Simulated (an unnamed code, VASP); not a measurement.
# Cross-check of TiCo between VASP and the unnamed code

One calculation is typed for both programs; each brings its own data sets. How far apart do they land? The cell is taken from a series of runs on this material, whose earlier steps may have relaxed, scaled, displaced or heated it; both programs get it as it stands.

Program: the unnamed code. Level of theory: plane waves, with VASP 6.6.1 beside it; PBE. Results are calculated unless marked as measured.

### Step 1. Starting point

Symmetry: Pm-3m, No. 221, cubic system. Conventional cell: a = 2.970 Å, b = 2.970 Å, c = 2.970 Å, α = 90.00°, β = 90.00°, γ = 90.00°. Ti has 8 Co at 2.57 Å nearest. Nearest to Co lie 8 Ti at 2.57 Å. Farther neighbours are not listed.

### Step 2. The unnamed code: single point, PBE, pair 1

The unnamed code runs on its default PAW (the set named soft_2) files.

With cell and atoms fixed, the geometry can't cause a difference; cores, projectors, grids and the points listed under the comparison can.

Contents of input.yaml:

```yaml
crystal:
  lattice:
    - [2.9704636106, 0.0, 0.0]
    - [0.0, 2.9704636106, 0.0]
    - [0.0, 0.0, 2.9704636106]
  atoms:
    - { symbol: Ti, position: [0.0, 0.0, 0.0] }
    - { symbol: Co, position: [0.5, 0.5, 0.5], spin: 1.07 }
kpoints:
  mp_grid: { grid: [16, 16, 16] }
hamiltonian:
  xc: pbe
scf:
  occupations: { method: gaussian, width: 0.15 }
  lower_state_search: "off"
output:
  forces: true
  stress: true
  eigenvalues: true
  populations: true
magnetization:
  spin_polarized: true
```

Run with:

```console
> dft run input.yaml --threads 8 --pin off --max-ram 16384MiB --backend cpu --events-out ev --progress --plain --runs-dir out
```

Numbers of over 12 decimals in the logs are rounded to 6 here.

The log of the run:

```text
Engine: dft, aarch64-unknown-linux-gnu
Pseudopotentials: kind: paw
Pseudopotential: Ti, paw, valence charge 12, recommended cutoff 420 eV (normal), Ti.paw
Pseudopotential: Co, paw, valence charge 17, recommended cutoff 420 eV (normal), Co.paw
Functional definition: PBE
  parameter kappa = 0.804
  parameter beta = 0.066725
  exchange = pbe_x(kappa = kappa, mu = beta*pi^2/3)
  correlation = pbe_c(beta = beta)
Crystal: 2 atoms, lattice volume = 26.210 Å³
Basis set: ecut = 420 eV, 485 PW (Γ), exchange–correlation on 40×40×40 points (8 copies of the dense FFT grid, shifted against one another)
Bands: 20, of which v1, the nominal top of the filled ones, is band 15 counted from 1 (14 counted from 0)
Symmetry: 48 space group operations
Space group: Pm-3m (ITA 221), of the structure as read, at distance tolerance 3.0e-5 Å
Magnetic group: BNS 221.92 (UNI 1594), of the structure as read, at distance tolerance 3.0e-5 Å
k-points: 165 of 4096
Non-local potential: Ti, projectors of the file, l = 0: 3, l = 1: 2, l = 2: 3, l = 3: 1
Non-local potential: Co, projectors of the file, l = 0: 3, l = 1: 2, l = 2: 3, l = 3: 1
PAW form: soft (Blöchl's): semilocal exchange-correlation on the pseudo side does not see the compensation charge
PAW one-centre angular grid: Ti, 590 points (default); XC on 64 Gauss nodes
PAW one-centre angular grid: Co, 590 points (default); XC on 64 Gauss nodes
Initial density: superposition of atomic densities (chi_scale 0.1, normalization cell)
Starting moments: Σ|m| = 1.07 μB on 1 of 2 sites
Initial wavefunctions: pseudopotential atomic-orbital guess
Functional: x = pbe(κ = 0.804, μ = 0.219515), c = pbe(β = 0.066725)
SCF iter   1: F=—  HF=-7627.739968 eV  |F-HF|=—  |Δ(HF+E_count)|=         —  Δρ=1.41e-1 (↑6.38e-2 ↓1.41e-1)  dr2=1.15e1  dr2_m=6.64e-1  M=0.323 μB ∫|m|=0.457 μB  β_m=0.30  ethr=3.10e-3  ⟨swp⟩=4.0  Hψ=24163  notcnv=0
preconditioner: auto → none  [metal: Δε(μ)=0.001 eV  Ē_g=5.795 eV  σ=0.150 eV  W_gap=0.00  n_scr=6 (ndim 8)  ℏωp=26.2 eV  f_vac=0.000  D(μ)=1.74/eV (n_scr^D=18)  sad-step TF]
SCF iter   2: F=—  HF=-7627.355485 eV  |F-HF|=—  |Δ(HF+E_count)|=   3.84e-1  Δρ=1.33e-1 (↑1.12e-1 ↓1.33e-1)  dr2=9.90e0  dr2_m=5.12e-2  M=0.809 μB ∫|m|=0.968 μB  β_m=1.00  ethr=3.10e-3  ⟨swp⟩=3.0  Hψ=15896  notcnv=0  defer=198
SCF iter   3: F=—  HF=-7626.639263 eV  |F-HF|=—  |Δ(HF+E_count)|=   7.16e-1  Δρ=2.99e-2 (↑1.54e-2 ↓2.99e-2)  dr2=4.64e-1  dr2_m=5.94e-2  M=0.611 μB ∫|m|=0.794 μB  β_m=0.30  ethr=3.10e-3  ⟨swp⟩=2.1  Hψ=15179  notcnv=0  defer=75
SCF iter   4: F=—  HF=-7626.614156 eV  |F-HF|=—  |Δ(HF+E_count)|=   2.51e-2  Δρ=1.64e-2 (↑1.56e-2 ↓1.64e-2)  dr2=1.88e-1  dr2_m=6.20e-4  M=0.740 μB ∫|m|=0.903 μB  β_m=1.00  ethr=1.60e-3  ⟨swp⟩=2.0  Hψ=10327  notcnv=0  defer=77
SCF iter   5: F=—  HF=-7626.640458 eV  |F-HF|=—  |Δ(HF+E_count)|=   2.63e-2  Δρ=2.52e-2 (↑1.19e-2 ↓2.52e-2)  dr2=3.57e-1  dr2_m=1.80e-2  M=0.650 μB ∫|m|=0.815 μB  β_m=0.30  ethr=6.48e-4  ⟨swp⟩=2.2  Hψ=11273  notcnv=0  defer=77
SCF iter   6: F=—  HF=-7626.620210 eV  |F-HF|=—  |Δ(HF+E_count)|=   2.02e-2  Δρ=7.76e-3 (↑3.85e-3 ↓7.76e-3)  dr2=3.43e-2  dr2_m=1.65e-3  M=0.743 μB ∫|m|=0.897 μB  β_m=1.00  ethr=6.48e-4  ⟨swp⟩=2.1  Hψ=9554  notcnv=0  defer=81
SCF iter   7: F=—  HF=-7626.620860 eV  |F-HF|=—  |Δ(HF+E_count)|=   6.50e-4  Δρ=7.01e-4 (↑4.86e-4 ↓7.01e-4)  dr2=5.74e-5  dr2_m=3.60e-5  M=0.748 μB ∫|m|=0.900 μB  β_m=1.00  ethr=1.18e-4  ⟨swp⟩=1.0  Hψ=6916  notcnv=0  defer=81
SCF iter   8: F=—  HF=-7626.623560 eV  |F-HF|=—  |Δ(HF+E_count)|=   2.70e-3  Δρ=1.57e-3 (↑1.57e-3 ↓6.34e-4)  dr2=2.49e-4  dr2_m=2.73e-4  M=0.760 μB ∫|m|=0.910 μB  β_m=1.00  ethr=1.98e-7  ⟨swp⟩=2.0  Hψ=11614  notcnv=0  defer=81
SCF iter   9: F=—  HF=-7626.625081 eV  |F-HF|=—  |Δ(HF+E_count)|=   1.52e-3  Δρ=1.63e-3 (↑1.31e-3 ↓1.63e-3)  dr2=3.51e-5  dr2_m=5.17e-4  M=0.776 μB ∫|m|=0.925 μB  β_m=1.00  ethr=1.98e-7  ⟨swp⟩=2.1  Hψ=8654  notcnv=0  defer=81
SCF iter  10: F=—  HF=-7626.626118 eV  |F-HF|=—  |Δ(HF+E_count)|=   1.04e-3  Δρ=1.40e-3 (↑1.40e-3 ↓8.24e-4)  dr2=9.23e-5  dr2_m=2.92e-4  M=0.787 μB ∫|m|=0.937 μB  β_m=1.00  ethr=1.21e-7  ⟨swp⟩=2.0  Hψ=9797  notcnv=0  defer=81
[...]
spin-set hold released at iteration 11 (site moments contracting): the magnetisation degrees of freedom join the quasi-Newton model from the next iteration; the mixer history was flushed
[...]
SCF iter  15: F=—  HF=-7626.627904 eV  |F-HF|=—  |Δ(HF+E_count)|=   5.27e-5  Δρ=1.28e-3 (↑1.28e-3 ↓9.00e-4)  dr2=9.76e-5  dr2_m=2.36e-4  M=0.809 μB ∫|m|=0.965 μB  β_m=0.05  ethr=1.21e-7  ⟨swp⟩=2.0  Hψ=10950  notcnv=0  defer=77
SCF iter  16: F=—  HF=-7626.628472 eV  |F-HF|=—  |Δ(HF+E_count)|=   5.68e-4  Δρ=1.00e-3 (↑1.00e-3 ↓5.50e-4)  dr2=1.77e-4  dr2_m=8.45e-5  M=0.819 μB ∫|m|=0.980 μB  β_m=0.08  ethr=1.21e-7  ⟨swp⟩=2.5  Hψ=11447  notcnv=0  defer=77
SCF iter  17: F=—  HF=-7626.629763 eV  |F-HF|=—  |Δ(HF+E_count)|=   1.29e-3  Δρ=1.42e-3 (↑4.40e-4 ↓1.42e-3)  dr2=3.88e-4  dr2_m=1.84e-4  M=0.839 μB ∫|m|=1.016 μB  β_m=0.19  ethr=1.21e-7  ⟨swp⟩=2.1  Hψ=11575  notcnv=0  defer=77
SCF iter  18: F=—  HF=-7626.630104 eV  |F-HF|=—  |Δ(HF+E_count)|=   3.41e-4  Δρ=1.44e-3 (↑1.37e-3 ↓1.44e-3)  dr2=3.60e-5  dr2_m=4.58e-4  M=0.870 μB ∫|m|=1.070 μB  β_m=0.32  ethr=1.21e-7  ⟨swp⟩=2.8  Hψ=12723  notcnv=0  defer=77
SCF iter  19: F=—  HF=-7626.630241 eV  |F-HF|=—  |Δ(HF+E_count)|=   1.38e-4  Δρ=3.86e-4 (↑3.15e-4 ↓3.86e-4)  dr2=7.10e-5  dr2_m=1.26e-5  M=0.860 μB ∫|m|=1.050 μB  β_m=0.62  ethr=1.21e-7  ⟨swp⟩=2.0  Hψ=11496  notcnv=0  defer=76
SCF iter  20: F=—  HF=-7626.630249 eV  |F-HF|=—  |Δ(HF+E_count)|=   7.79e-6  Δρ=3.16e-4 (↑1.92e-4 ↓3.16e-4)  dr2=4.84e-5  dr2_m=5.24e-6  M=0.860 μB ∫|m|=1.053 μB  β_m=0.81  ethr=1.21e-7  ⟨swp⟩=1.9  Hψ=8112  notcnv=0  defer=75
SCF iter  21: F=—  HF=-7626.630253 eV  |F-HF|=—  |Δ(HF+E_count)|=   4.20e-6  Δρ=1.37e-4 (↑1.37e-4 ↓1.02e-4)  dr2=8.23e-6  dr2_m=4.32e-7  M=0.858 μB ∫|m|=1.054 μB  β_m=0.60  ethr=1.21e-7  ⟨swp⟩=2.1  Hψ=8126  notcnv=0  defer=75
SCF iter  22: F=—  HF=-7626.630254 eV  |F-HF|=—  |Δ(HF+E_count)|=   8.01e-7  Δρ=2.90e-4 (↑1.81e-4 ↓2.90e-4)  dr2=4.90e-5  dr2_m=7.26e-7  M=0.857 μB ∫|m|=1.054 μB  β_m=0.60  ethr=2.84e-8  ⟨swp⟩=2.1  Hψ=10781  notcnv=0  defer=75
SCF iter  23: F=—  HF=-7626.630252 eV  |F-HF|=—  |Δ(HF+E_count)|=   2.59e-6  Δρ=1.47e-5 (↑1.42e-5 ↓1.47e-5)  dr2=1.38e-7  dr2_m=9.28e-9  M=0.858 μB ∫|m|=1.055 μB  β_m=0.80  ethr=2.84e-8  ⟨swp⟩=2.0  Hψ=7408  notcnv=0  defer=75
SCF iter  24: F=-7626.630252 eV  HF=-7626.630252 eV  |F-HF|=2.88e-9  |Δ(HF+E_count)|=   2.36e-8  Δρ=2.68e-6 (↑2.59e-6 ↓2.68e-6)  dr2=2.10e-10  dr2_m=1.61e-9  M=0.858 μB ∫|m|=1.055 μB  ethr=3.45e-10  ⟨swp⟩=5.0  Hψ=19861  notcnv=0
SCF 1 converged in 24 iterations: F = -7626.630252 eV  dr2 = 2.10e-10
  greatest PAW one-centre occupation: 1.000 electrons in one spin orbital (limit 2), on the Co atom at site 1 (counted from 0), in its partial waves of l = 1
SCF converged after 24 iterations
Magnetization: 0.8579 μB (14.9289 up, 14.0711 down)
Absolute magnetization: 1.0614 μB (∫|ρ↑−ρ↓|, with the PAW one-centre terms)
Spin contamination: 0.0691 ħ² per cell (⟨S²⟩ above its minimum at these occupations)
Per-site moments (μB) at R_I (Å): [(-0.024797, 1.061155), (0.947671, 1.061155)]
Free energy (F): -7626.630252 eV
Harris-Foulkes:  -7626.630252 eV  (|F-HF|=2.88e-9)
Internal energy: -7626.611833 eV  (E = F + TS)
E sigma→0 (E₀):  -7626.621042 eV
Entropy (-TS):   -0.018419 eV (-9.209 meV/atom)
Fermi energy:    16.960438 eV
--- Per-component energies (eV) ---
  E_band       = -396.358614
  E_kinetic    = 730.171680
  E_local      = -3853.069799  (includes V_loc(G=0)·N_el)
  E_nonlocal   = 459.822391
  E_hartree    = 1628.149382
  E_xc         = -258.003276
  E_vxc        = -329.170634  (∫ρ·V_xc dr)
  E_paw        = -2562.873692  (= ΣΔE_a)
  E_vpaw       = -660.410502  (= ΣTr[D̂ρ^β])
  E_aug_tail   = 0.000158  (compensation charges beyond the density's cutoff)
  E_ewald      = -3770.808676
  E_smearing   = -0.018419  (= −TS)
  E_closure    = 0.000000  (closes the sum)
  Σ components = -7626.630252   (vs F -7626.630252, Δ=0.00e0)
--- Forces (eV/Å), atoms counted from 1 ---
  atom   1  Ti    -0.00000000    -0.00000000     0.00000000
  atom   2  Co     0.00000000    -0.00000000     0.00000000
  max |Σ_I F_I| component: 7.43e-29 eV/Å
--- Stress (GPa, compression-positive) ---
        2.583679       0.000000       0.000000
        0.000000       2.583679       0.000000
        0.000000       0.000000       2.583679
  P = ⅓ Tr σ = 2.5837 GPa (25.837 kbar)
--- Band table (eV; the first three rows and the last of 330) ---
  k-point 0 ↑: bands = [... 11 lower, 15.0625, 15.0625, 15.0625, 17.4645, 17.4645, 19.7030, 19.7030, 19.7030, ... 1 higher]
  k-point 1 ↑: bands = [... 11 lower, 15.0565, 15.0565, 15.0752, 17.4298, 17.4791, 19.5926, 19.5926, 19.6872, ... 1 higher]
  k-point 2 ↑: bands = [... 11 lower, 15.0399, 15.0399, 15.1118, 17.3279, 17.5136, 19.3025, 19.3025, 19.6414, ... 1 higher]
  k-point 164 ↓: bands = [... 11 lower, 14.8081, 14.8081, 14.8081, 17.0131, 17.0131, 20.1759, 20.1759, 24.2184, ... 1 higher]
--- Löwdin populations: 2 sites ---
  site symbol       q [e]    m [muB]
     0     Ti     11.8349    -0.0352
     1     Co     16.8094     0.9328
  spilling = 0.012268 (of n_electrons = 29.000000)
```

Elapsed: 3.1 s, on 8 threads of Arm Neoverse V1, shared host; peak memory 0.47 GiB.

The run ends at a pressure of 2.58 GPa.

### Step 3. VASP: single point, PBE, pair 1

The same cell, functional, mesh and smearing now go to VASP, with its own data sets.

Lines of VASP's logs that name or quote its potential files are left out.

Contents of INCAR:

```
SYSTEM = TiCo
PREC = Accurate
ENCUT = 600
EDIFF = 1E-06
NELM = 200
ISMEAR = 0
SIGMA = 0.15
LREAL = .FALSE.
ALGO = Normal
GGA = PE
NBANDS = 18
ISPIN = 2
MAGMOM = -0.02 0.95
LASPH = .TRUE.
LMAXMIX = 4
LORBIT = 11
LWAVE = .FALSE.
LCHARG = .FALSE.
ISIF = 2
GGA_COMPAT = .FALSE.
KPAR = 2
```

Contents of POSCAR:

```
TiCo
1.0
    2.9704636106      0.0000000000      0.0000000000
    0.0000000000      2.9704636106      0.0000000000
    0.0000000000      0.0000000000      2.9704636106
Ti Co
1 1
Direct
    0.0000000000      0.0000000000      0.0000000000
    0.5000000000      0.5000000000      0.5000000000
```

Contents of KPOINTS:

```
Automatic mesh
0
Gamma
16 16 16
0 0 0
```

PAW data sets: Ti_sv and Co (PBE family, release 64).

Run with:

```console
> mpirun -np 2 vasp_std
```

The log of the run:

```text
[banner, memory and clock lines left out]
running    2 mpi-ranks, on    1 nodes
 distrk:  each k-point on    1 cores,    2 groups
 distr:  one band on    1 cores,    1 groups

 POSCAR found type information on POSCAR TiCo
 POSCAR found :  2 types and       2 ions
 LDA part: xc-table for (Slater+PW92), standard interpolation
 POSCAR, INCAR and KPOINTS ok, starting setup
 FFT: planning ... GRIDC
 FFT: planning ... GRID_SOFT
 FFT: planning ... GRID
 WAVECAR not read
 entering main loop
       N       E                     dE             d eps       ncg     rms          rms(c)
DAV:   1     0.167721168991E+03    0.16772E+03   -0.11015E+04 11928   0.162E+03
DAV:   2    -0.790460508996E+01   -0.17563E+03   -0.17010E+03 12026   0.362E+02
DAV:   3    -0.176475345444E+02   -0.97429E+01   -0.95990E+01 15516   0.917E+01
DAV:   4    -0.179283386736E+02   -0.28080E+00   -0.27957E+00 14406   0.133E+01
DAV:   5    -0.179376232858E+02   -0.92846E-02   -0.92826E-02 14580   0.230E+00    0.135E+01
DAV:   6    -0.164090090087E+02    0.15286E+01   -0.11643E+01 13012   0.476E+01    0.880E+00
DAV:   7    -0.177321627513E+02   -0.13232E+01   -0.19031E+01 15126   0.412E+01    0.194E+01
DAV:   8    -0.156586816470E+02    0.20735E+01   -0.10337E+01 15346   0.288E+01    0.173E+00
DAV:   9    -0.156758269838E+02   -0.17145E-01   -0.22367E-01 15846   0.453E+00    0.219E+00
DAV:  10    -0.156741695252E+02    0.16575E-02   -0.53002E-02 15172   0.258E+00    0.129E+00
DAV:  11    -0.156802035724E+02   -0.60340E-02   -0.34733E-02 17072   0.192E+00    0.884E-01
DAV:  12    -0.156838810334E+02   -0.36775E-02   -0.47680E-02 17196   0.215E+00    0.472E-01
DAV:  13    -0.156836554219E+02    0.22561E-03   -0.42050E-03 13756   0.642E-01    0.248E-01
DAV:  14    -0.156832593514E+02    0.39607E-03   -0.16944E-03 17022   0.455E-01    0.915E-02
DAV:  15    -0.156833058691E+02   -0.46518E-04   -0.32708E-04 16662   0.185E-01    0.432E-02
DAV:  16    -0.156832978962E+02    0.79729E-05   -0.54608E-05 16444   0.544E-02    0.529E-03
DAV:  17    -0.156832979480E+02   -0.51833E-07   -0.25507E-06  9450   0.147E-02
   1 F= -.15683298E+02 E0= -.15673241E+02  d E =-.201131E-01  mag=     0.8382
```

From OUTCAR (step 3):

```text
ion  position               nearest neighbor table
   1  0.000  0.000  0.000-   2 2.57   2 2.57   2 2.57   2 2.57   2 2.57   2 2.57   2 2.57   2 2.57

  LATTYP: Found a simple cubic cell.
 ALAT       =     2.9704636106

 Subroutine GETGRP returns: Found 48 space group operations
 (whereof 48 operations were pure point group operations)

The static configuration has the point symmetry O_h .

 Found    165 irreducible k-points:

   k-points           NKPTS =    165   k-points in BZ     NKDIM =    165   number of bands    NBANDS=     18

   dimension x,y,z NGX =    24 NGY =   24 NGZ =   24
   dimension x,y,z NGXF=    48 NGYF=   48 NGZF=   48

   ENCUT  =  600.0 eV  44.10 Ry    6.64 a.u.   5.93  5.93  5.93*2*pi/ulx,y,z

   NELECT =      21.0000    total number of electrons

 k-points in reciprocal lattice and weights: Automatic mesh
   0.00000000  0.00000000  0.00000000       0.000
   0.06250000  0.00000000  0.00000000       0.001
   0.12500000  0.00000000  0.00000000       0.001
   0.18750000  0.00000000  0.00000000       0.001
   0.25000000  0.00000000  0.00000000       0.001
   0.31250000  0.00000000  0.00000000       0.001
   0.37500000  0.00000000  0.00000000       0.001
   0.43750000  0.00000000  0.00000000       0.001
   0.50000000  0.00000000  0.00000000       0.001
[...]
0.50000000  0.50000000  0.43750000       0.001
   0.50000000  0.50000000  0.50000000       0.000

 average (electrostatic) potential at core
       1 -71.0216       2 -78.6171

 E-fermi :  10.1283

 spin component 1
 k-point     1 :       0.0000    0.0000    0.0000
  band No.  band energies     occupation
    ...
      6       5.8938      1.00000
      7       5.8938      1.00000
      8       8.2462      1.00000
      9       8.2462      1.00000
     10       8.2462      1.00000
     11      10.6270      0.00000
     12      10.6270      0.00000
     13      12.8491      0.00000
     14      12.8491      0.00000
     15      12.8491      0.00000
    ...

 k-point     2 :       0.0625    0.0000    0.0000
  band No.  band energies     occupation
    ...
      6       5.9251      1.00000
      7       5.9294      1.00000
      8       8.2402      1.00000
      9       8.2402      1.00000
     10       8.2588      1.00000
     11      10.5924      0.00001
     12      10.6416      0.00000
     13      12.7405      0.00000
     14      12.7405      0.00000
     15      12.8334      0.00000
    ...

 k-point     3 :       0.1250    0.0000    0.0000
  band No.  band energies     occupation
    ...
      6       6.0170      1.00000
      7       6.0300      1.00000
      8       8.2238      1.00000
      9       8.2238      1.00000
     10       8.2951      1.00000
     11      10.4909      0.00031
     12      10.6767      0.00000
     13      12.4545      0.00000
     14      12.4545      0.00000
     15      12.7880      0.00000
    ...

 k-point     4 :       0.1875    0.0000    0.0000
  band No.  band energies     occupation
    ...
      6       6.1637      1.00000
      7       6.1773      1.00000
      8       8.2012      1.00000
      9       8.2012      1.00000
     10       8.3508      1.00000
     11      10.3290      0.02926
     12      10.7024      0.00000
     13      12.0747      0.00000
     14      12.0747      0.00000
     15      12.7185      0.00000
    ...

 k-point     5 :       0.2500    0.0000    0.0000
  band No.  band energies     occupation
    ...
      7       6.3544      1.00000
      8       8.1777      1.00000
      9       8.1777      1.00000
     10       8.4189      1.00000
     11      10.1191      0.53487
     12      10.6605      0.00000
     13      11.6783      0.00000
     14      11.6783      0.00000
     15      12.6342      0.00000
     16      15.6621      0.00000
    ...

 k-point     6 :       0.3125    0.0000    0.0000
  band No.  band energies     occupation
    ...
      7       6.5710      1.00000
      8       8.1580      1.00000
      9       8.1580      1.00000
     10       8.4899      1.00000
     11       9.8818      0.98994
     12      10.4734      0.00057
     13      11.3206      0.00000
     14      11.3206      0.00000
     15      12.5470      0.00000
     16      14.8505      0.00000
    ...

  Total        0.3216417      0.3216417      0.3216417      0.0000000      0.0000000     -0.0000000
  in kB       19.6612085     19.6612085     19.6612085      0.0000000      0.0000000     -0.0000000
  external PRESSURE =      19.6612085 kB  Pullay stress =       0.0000000 kB

  energy-cutoff  :      600.00
  volume of cell :       26.21
      direct lattice vectors                 reciprocal lattice vectors
     2.970463611  0.000000000  0.000000000     0.336647787  0.000000000  0.000000000
     0.000000000  2.970463611  0.000000000     0.000000000  0.336647787  0.000000000
     0.000000000  0.000000000  2.970463611     0.000000000  0.000000000  0.336647787

 POSITION                                       TOTAL-FORCE (eV/Angst)
 -----------------------------------------------------------------------------------
      0.00000      0.00000      0.00000         0.000000      0.000000      0.000000
      1.48523      1.48523      1.48523         0.000000      0.000000      0.000000
 -----------------------------------------------------------------------------------
    total drift:                                0.000000      0.000000     -0.000000

  FREE ENERGIE OF THE ION-ELECTRON SYSTEM (eV)
  ---------------------------------------------------
  free  energy   TOTEN  =       -15.6832979480 eV

  energy  without entropy=      -15.6631848313  energy(sigma->0) =      -15.67324139

 total charge
# of ion       s       p       d       tot
------------------------------------------
    1        2.251   6.186   1.871  10.308
    2        0.532   0.470   7.313   8.315
--------------------------------------------------
tot          2.783   6.656   9.184  18.623

 magnetization (x)
# of ion       s       p       d       tot
------------------------------------------
    1       -0.002  -0.012  -0.009  -0.023
    2        0.028  -0.005   0.883   0.906
--------------------------------------------------
tot          0.026  -0.017   0.874   0.883

[... 6 further parts left out ...]
```

The cell holds one magnetic atom, so no antiferromagnetic order fits into it.

### Step 4. Differences

Known differences besides the potentials themselves: VASP starts from the moments at which the unnamed code ended; the data sets hold 29 valence electrons in the unnamed code (on its default PAW (the set named soft_2) files) and 21 in VASP; the cutoff is 420 eV in the unnamed code and 600 eV in VASP; site moments are counted in spheres of each program's own size. Total energies have different zeros and are not compared.

Both answers:

| quantity | unnamed code | VASP | difference |
| --- | --- | --- | --- |
| pressure (GPa) | 2.58 | 1.97 | +0.62 |
| total moment (μB) | 0.86 | 0.84 | +0.02 |
| moment on Co2 (μB) | 0.95 | 0.91 | +0.04 |

(Continued in part 2 of 2.)

[Lines on the potential files, build, host, timing and source positions are cut from VASP's logs without a mark.]

[Logs are printed without paths, hosts, clocks, repeated set-up lines and the standing remarks that a program may print on its own settings, such as how far it seeks lower states.]

[Hosts, paths, dates, database ids (printed as entryN), source tags and the programs' standing remarks are cut or masked in the printed files.]

[VASP runs that did not converge can be left out without a line of their own.]
